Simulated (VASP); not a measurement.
# CrMoC2 (R-3m) in VASP: single point with PBE

Aim: the single point of CrMoC2 with PBE.

Program: VASP 6.6.1. These are calculated values, not measurements. Logs are shortened: lines on timing, memory, paths and dates and some standing lists are left out, and cuts for length are marked.

### 1 The cell of the first run

The structure is trigonal, space group R-3m (No. 166). The conventional cell has a = 2.931 Å, b = 2.931 Å, c = 15.840 Å, α = 90.00°, β = 90.00°, γ = 120.00°. Cr (site symmetry -3m) is surrounded by 6 C at 2.37 Å. Around Mo (site symmetry -3m) lie 6 C at 1.95 Å. Around C (site symmetry 3m) lie 3 Mo at 1.95 Å.

The cell comes from a database or a generator and needn't be the stable form of this composition.

### 2 Single point, PBE, collinear spin, typed start (Ti replaced by Cr, lengths x 0.973, strained and moved within the space group)

Input file INCAR:

```
PREC     = Accurate       # precision mode
ENCUT    = 520            # plane-wave cutoff, eV
EDIFF    = 1E-6           # SCF threshold, eV
ISMEAR   = 0              # smearing method
SIGMA    = 0.1            # smearing width, eV
LREAL    = False          # projectors in reciprocal space
LASPH    = True           # aspherical terms in the spheres
NELM     = 150            # most SCF steps
ALGO     = Fast           # electronic algorithm
ISIF     = 2              # what is computed and relaxed
LWAVE    = False          # write WAVECAR
LCHARG   = True           # write CHGCAR
ISPIN    = 2              # spin polarisation
MAGMOM   = 3 0 0 0        # initial moments
LORBIT   = 11             # projections on sites
LMAXMIX  = 4              # l up to which the mixer works
GGA      = PE             # functional
LELF     = True           # ELF
LVHAR    = True         
NBANDS   = 29             # bands
```

Input file KPOINTS:

```
regular mesh
0
Gamma
  9 9 9
```

Input file POSCAR:

```
CrMoC2
1.0
    1.4656420805      0.8461888497      5.2801652699
   -1.4656420805      0.8461888497      5.2801652699
    0.0000000000     -1.6923776995      5.2801652699
Cr Mo C
1 1 2
Direct
    0.0000000000      0.0000000000      0.0000000000
    0.5000000000      0.5000000000      0.5000000000
    0.7718359358      0.7718359358      0.7718359358
    0.2281640642      0.2281640642      0.2281640642
```

Potentials or basis: VASP PAW PBE potentials, release 64 (Cr_pv, Mo_sv, C).

Command:

```console
> cat potpaw_PBE.64/Cr_pv/POTCAR potpaw_PBE.64/Mo_sv/POTCAR potpaw_PBE.64/C/POTCAR > POTCAR
> mpirun -np 1 vasp_std > vasp.out
```

OUTCAR:

```text
PREC = Accurate
   ENCUT = 520
   EDIFF = 1E-6
   ISMEAR = 0
   LREAL = False
   LASPH = True
   NELM = 150
   ISIF = 2
   ISPIN = 2
   LORBIT = 11
   GGA = PE

 ion  position               nearest neighbor table
   1  0.000  0.000  0.000-   3 2.37   3 2.37   4 2.37   4 2.37   3 2.37   4 2.37   2 3.14   2 3.14
                             2 3.14   2 3.14   2 3.14   2 3.14
   2  0.500  0.500  0.500-   4 1.95   4 1.95   3 1.95   3 1.95   4 1.95   3 1.95   1 3.14   1 3.14
                             1 3.14   1 3.14   1 3.14   1 3.14
   3  0.772  0.772  0.772-   2 1.95   2 1.95   2 1.95   1 2.37   1 2.37   1 2.37
   4  0.228  0.228  0.228-   2 1.95   2 1.95   2 1.95   1 2.37   1 2.37   1 2.37

  LATTYP: Found a trigonal (rhomboedric) cell.
 ALAT       =     5.5447531555
 COS(alpha) =     0.8602597829

  Lattice vectors:

 A1 = (   1.4656420805,   0.8461888497,   5.2801652699)
 A2 = (  -1.4656420805,   0.8461888497,   5.2801652699)
 A3 = (   0.0000000000,  -1.6923776995,   5.2801652699)

Analysis of symmetry for initial positions (statically):
=====================================================================
 Subroutine PRICEL returns:
 Original cell was already a primitive cell.

 Routine SETGRP: Setting up the symmetry group for a
 trigonal (rhombohedral) supercell.

 Subroutine GETGRP returns: Found 12 space group operations
 (whereof 12 operations were pure point group operations)
 out of a pool of 12 trial point group operations.

The static configuration has the point symmetry D_3d.

Analysis of symmetry for dynamics (positions and initial velocities):
=====================================================================
 Subroutine PRICEL returns:
 Original cell was already a primitive cell.

 Routine SETGRP: Setting up the symmetry group for a
 trigonal (rhombohedral) supercell.

 Subroutine GETGRP returns: Found 12 space group operations
 (whereof 12 operations were pure point group operations)
 out of a pool of 12 trial point group operations.

The dynamic configuration has the point symmetry D_3d.

Analysis of structural, dynamic, and magnetic symmetry:
=====================================================================
 Subroutine PRICEL returns:
 Original cell was already a primitive cell.

 Routine SETGRP: Setting up the symmetry group for a
 trigonal (rhombohedral) supercell.

 Subroutine GETGRP returns: Found 12 space group operations
 (whereof 12 operations were pure point group operations)
 out of a pool of 12 trial point group operations.

The overall configuration has the point symmetry D_3d.

 Subroutine INISYM returns: Found 12 space group operations
 (whereof 12 operations are pure point group operations),
 and found     1 'primitive' translations

----------------------------------------------------------------------------------------

                                     Primitive cell

  volume of cell :      39.2911

  direct lattice vectors                    reciprocal lattice vectors
     1.465642081  0.846188850  5.280165270     0.341147410  0.196961549  0.063129337
    -1.465642081  0.846188850  5.280165270    -0.341147410  0.196961549  0.063129337
     0.000000000 -1.692377699  5.280165270     0.000000000 -0.393923098  0.063129337

  length of vectors
     5.544753155  5.544753155  5.544753155     0.398949521  0.398949521  0.398949521

  position of ions in fractional coordinates (direct lattice)
     0.000000000  0.000000000  0.000000000
     0.500000000  0.500000000  0.500000000
     0.771835936  0.771835936  0.771835936
     0.228164064  0.228164064  0.228164064

  ion indices of the primitive-cell ions
   primitive index   ion index
                 1           1
                 2           2
                 3           3
                 4           4

----------------------------------------------------------------------------------------

 KPOINTS: regular mesh

Automatic generation of k-mesh.
 Grid dimensions read from file:
 generate k-points for:    9    9    9

 Generating k-lattice:

  Cartesian coordinates                     Fractional coordinates (reciprocal lattice)
     0.037905268  0.021884617  0.007014371     0.111111111  0.000000000  0.000000000
    -0.037905268  0.021884617  0.007014371     0.000000000  0.111111111  0.000000000
     0.000000000 -0.043769233  0.007014371    -0.000000000 -0.000000000  0.111111111

  Length of vectors
     0.044327725  0.044327725  0.044327725

  Shift w.r.t. Gamma in fractional coordinates (k-lattice)
     0.000000000  0.000000000  0.000000000

 Subroutine IBZKPT returns following result:
 ===========================================

 Found     85 irreducible k-points:

 Following reciprocal coordinates:
            Coordinates               Weight
  0.000000  0.000000  0.000000      1.000000
  0.111111 -0.000000  0.000000      6.000000
  0.222222  0.000000  0.000000      6.000000
  0.333333 -0.000000  0.000000      6.000000
  0.444444  0.000000  0.000000      6.000000
  0.111111  0.111111  0.000000      6.000000
[... 16 lines left out ...]
 -0.333333  0.333333  0.000000      6.000000
  0.444444  0.444444  0.000000      6.000000
 [... further k-points ...]
   k-points           NKPTS =     85   k-points in BZ     NKDIM =     85   number of bands    NBANDS=     29
   number of dos      NEDOS =    301   number of ions     NIONS =      4
   total plane-waves  NPLWV =  74088
   dimension x,y,z NGX =    42 NGY =   42 NGZ =   42
   dimension x,y,z NGXF=    84 NGYF=   84 NGZF=   84
   ions per type =               1   1   2
   NGX,Y,Z   is equivalent  to a cutoff of  12.59, 12.59, 12.59 a.u.
   NGXF,Y,Z  is equivalent  to a cutoff of  25.19, 25.19, 25.19 a.u.
 SYSTEM =  unknown system
   PREC   = accura    normal or accurate (medium, high low for compatibility)
   ISTART =      0    job   : 0-new  1-cont  2-samecut
   ICHARG =      2    charge: 1-file 2-atom 10-const
   ISPIN  =      2    spin polarized calculation?
   LNONCOLLINEAR =      F non collinear calculations
   LSORBIT =      F    spin-orbit coupling
   LASPH  =      T    aspherical Exc in radial PAW
   ENCUT  =  520.0 eV  38.22 Ry    6.18 a.u.  10.31 10.31 10.31*2*pi/ulx,y,z
   NELM   =    150;   NELMIN=  2; NELMDL= -5     # of ELM steps
   EDIFF  = 0.1E-05   stopping-criterion for ELM
   LREAL  =      F    real-space projection
   EDIFFG = 0.1E-04   stopping-criterion for IOM
   NSW    =      0    number of steps for IOM
   IBRION =     -1    ionic relax: 0-MD 1-quasi-New 2-CG
   NFREE  =      0    steps in history (QN), initial steepest desc. (CG)
   ISIF   =      2    stress and relaxation
   ISYM   =      2    0-nonsym 1-usesym 2-fastsym
   POTIM  = 0.5000    time-step for ionic-motion
   TEBEG  =    0.0;   TEEND  =   0.0 temperature during run
   PSTRESS=    0.0 pullay stress
   NELECT =      34.0000    total number of electrons
   NUPDOWN=      -1.0000    fix difference up-down
   EMIN   =  10.00;   EMAX   =-10.00  energy-range for DOS
   EFERMI =   0.00;   METHOD = LEGACY
   ISMEAR =     0;   SIGMA  =   0.10  broadening in eV -4-tet -1-fermi 0-gaus
   EFERMI_NEDOS =   21; number of points for ismear=-14 and -15
   IALGO  =     68    algorithm
   IMIX   =      4    mixing-type and parameters
     AMIX     =   0.40;   BMIX     =  1.00
     AMIX_MAG =   1.60;   BMIX_MAG =  1.00
  volume/ion in A,a.u.               =       9.82        66.29
  Fermi-wavevector in a.u.,A,eV,Ry     =   1.560043  2.948053 33.112949  2.433733
  Thomas-Fermi vector in A             =   2.663313
   LORBIT       =     11    0 simple, 1 ext, 2 COOP (PROOUT), +10 PAW based schemes
   GGA     = PE    functional components
   LHFCALC =     F    Hartree Fock is set to
   AEXX    =    0.0000 exact exchange contribution
   IVDW    =     0    specifies the selected vdW correction
   LEPSILON=     F    determine dielectric tensor
   LRPA    =     F    only Hartree local field effects (RPA)
 spin polarized calculation
 RMM-DIIS sequential band-by-band and
 Gauss-broadening in eV      SIGMA  =   0.10
  energy-cutoff  :      520.00
  volume of cell :       39.29
 maximum number of plane-waves:      1088
 NGX is ok and might be reduce to    42
   NGX = 21   NGY = 21   NGZ = 21

 number of electron      33.9999999 magnetization       0.2565916

 number of electron      33.9999999 magnetization      -0.0062519

 Free energy of the ion-electron system (eV)
  ---------------------------------------------------
  ext. energy  EPLUGINS =         0.00000000
  ---------------------------------------------------
  free energy    TOTEN  =       -34.39185739 eV

  energy without entropy =      -34.37123081  energy(sigma->0) =      -34.38154410

 E-fermi :  11.5118     XC(G=0): -13.2839

 val. band max:       11.5107791284   @ k =  -0.4444  -0.4444   0.2222
 cond. band min:      11.5127060431   @ k =  -0.2222   0.2222   0.1111
 fundamental gap:      0.0019269147
 Fermi energy:        11.5117827022

 spin component 1

 k-point     1 :       0.0000    0.0000    0.0000
  band No.  band energies     occupation
      1     -50.5883      1.00000
      2     -32.0879      1.00000
      3     -31.9068      1.00000
      4     -31.9068      1.00000
      5     -24.8099      1.00000
      6     -24.5081      1.00000
[... 21 lines left out ...]
     28      20.6147      0.00000
     29      23.3444      0.00000

 k-point     2 :       0.1111   -0.0000    0.0000
  band No.  band energies     occupation
      1     -50.5738      1.00000
      2     -32.0845      1.00000
      3     -31.9270      1.00000
      4     -31.9116      1.00000
      5     -24.7901      1.00000
      6     -24.6330      1.00000
[... 696 lines left out ...]
 k-point    24 :       0.4444    0.4444    0.0000
  band No.  band energies     occupation
      1     -50.4668      1.00000
      2     -32.0731      1.00000
      3     -32.0609      1.00000
      4     -31.9469      1.00000
      5     -25.4842      1.00000
      6     -24.7317      1.00000
[... 21 lines left out ...]
     28      21.4401      0.00000
     29      23.4397      0.00000

 [... further k-points ...]

 spin component 2

 k-point     1 :       0.0000    0.0000    0.0000
  band No.  band energies     occupation
      1     -50.5903      1.00000
      2     -32.1048      1.00000
      3     -31.9065      1.00000
      4     -31.9065      1.00000
      5     -24.8127      1.00000
      6     -24.5100      1.00000
[... 21 lines left out ...]
     28      20.6149      0.00000
     29      23.3453      0.00000

 k-point     2 :       0.1111   -0.0000    0.0000
  band No.  band energies     occupation
      1     -50.5758      1.00000
      2     -32.1015      1.00000
      3     -31.9266      1.00000
      4     -31.9113      1.00000
      5     -24.7929      1.00000
      6     -24.6349      1.00000
[... 696 lines left out ...]
 k-point    24 :       0.4444    0.4444    0.0000
  band No.  band energies     occupation
      1     -50.4688      1.00000
      2     -32.0780      1.00000
      3     -32.0726      1.00000
      4     -31.9466      1.00000
      5     -25.4861      1.00000
      6     -24.7336      1.00000
[... 21 lines left out ...]
     28      23.4389      0.00000
     29      24.6421      0.00000

 [... further k-points ...]

------------------------ aborting loop because EDIFF is reached ----------------------------------------

  FORCE on cell =-STRESS in cart. coord.  units (eV):
  Direction    XX          YY          ZZ          XY          YZ          ZX
  --------------------------------------------------------------------------------------
  -------------------------------------------------------------------------------------
  Total       11.9898660     11.9898660      0.1473244      0.0000000     -0.0000000      0.0000000
  in kB      488.9122522    488.9122522      6.0074663      0.0000000     -0.0000000      0.0000000
  external PRESSURE =     327.9439902 kB  Pullay stress =       0.0000000 kB

 VOLUME and BASIS-vectors are now :
 -----------------------------------------------------------------------------
  energy-cutoff  :      520.00
  volume of cell :       39.29
      direct lattice vectors                 reciprocal lattice vectors
     1.465642081  0.846188850  5.280165270     0.341147410  0.196961549  0.063129337
    -1.465642081  0.846188850  5.280165270    -0.341147410  0.196961549  0.063129337
     0.000000000 -1.692377699  5.280165270     0.000000000 -0.393923098  0.063129337

 POSITION                                       TOTAL-FORCE (eV/Angst)
 -----------------------------------------------------------------------------------
      0.00000      0.00000      0.00000        -0.000000      0.000000      0.000000
      0.00000     -0.00000      7.92025         0.000000      0.000000      0.000000
      0.00000     -0.00000     12.22626        -0.000000      0.000000     -8.032907
      0.00000     -0.00000      3.61423        -0.000000     -0.000000      8.032907
 -----------------------------------------------------------------------------------
    total drift:                                0.000000      0.000000     -0.000000

  FREE ENERGIE OF THE ION-ELECTRON SYSTEM (eV)
  ---------------------------------------------------
  free  energy   TOTEN  =       -34.3918573924 eV

  energy  without entropy=      -34.3712308076  energy(sigma->0) =      -34.38154410

 total charge

# of ion       s       p       d       tot
------------------------------------------
    1        0.227   6.215   4.128  10.570
    2        2.417   6.427   4.395  13.239
    3        0.920   1.571   0.000   2.492
    4        0.920   1.571   0.000   2.492
--------------------------------------------------
tot          4.484  15.785   8.523  28.792

 magnetization (x)

# of ion       s       p       d       tot
------------------------------------------
    1       -0.000  -0.000  -0.007  -0.008
    2       -0.000   0.000  -0.003  -0.003
    3        0.000   0.001   0.000   0.001
    4        0.000   0.001   0.000   0.001
--------------------------------------------------
tot         -0.000   0.001  -0.010  -0.009
```

It took 19 min on 1 thread of Intel Xeon Platinum 8488C (Sapphire Rapids), shared host; peak memory 0.44 GiB.

What came out:

```yaml
Free_energy: -34.3919 eV
Pressure: 32.8 GPa
Largest_force: 8.033 eV/Å
Band_gap_on_the_k_mesh: none (metal or under the smearing width)
Net_moment: -0.01 μB per cell
Valence_electrons_inside_the_program's_atomic_spheres: Cr 10.57; Mo 13.24; C 2.49
```

Forces on the atoms (eV/Å):
```
Cr   0.000  0.000  0.000
Mo   0.000  0.000  0.000
C    0.000  0.000 -8.033
C    0.000  0.000  8.033
```

Caveat: the starting moments collapsed, and a magnetic state may lie lower; so large a pressure means that the cell lies far from this level's equilibrium, or that cutoff or potentials fall short; forces of over 1 eV/Å show positions far from the minimum, so gaps and moduli don't describe the material at rest.
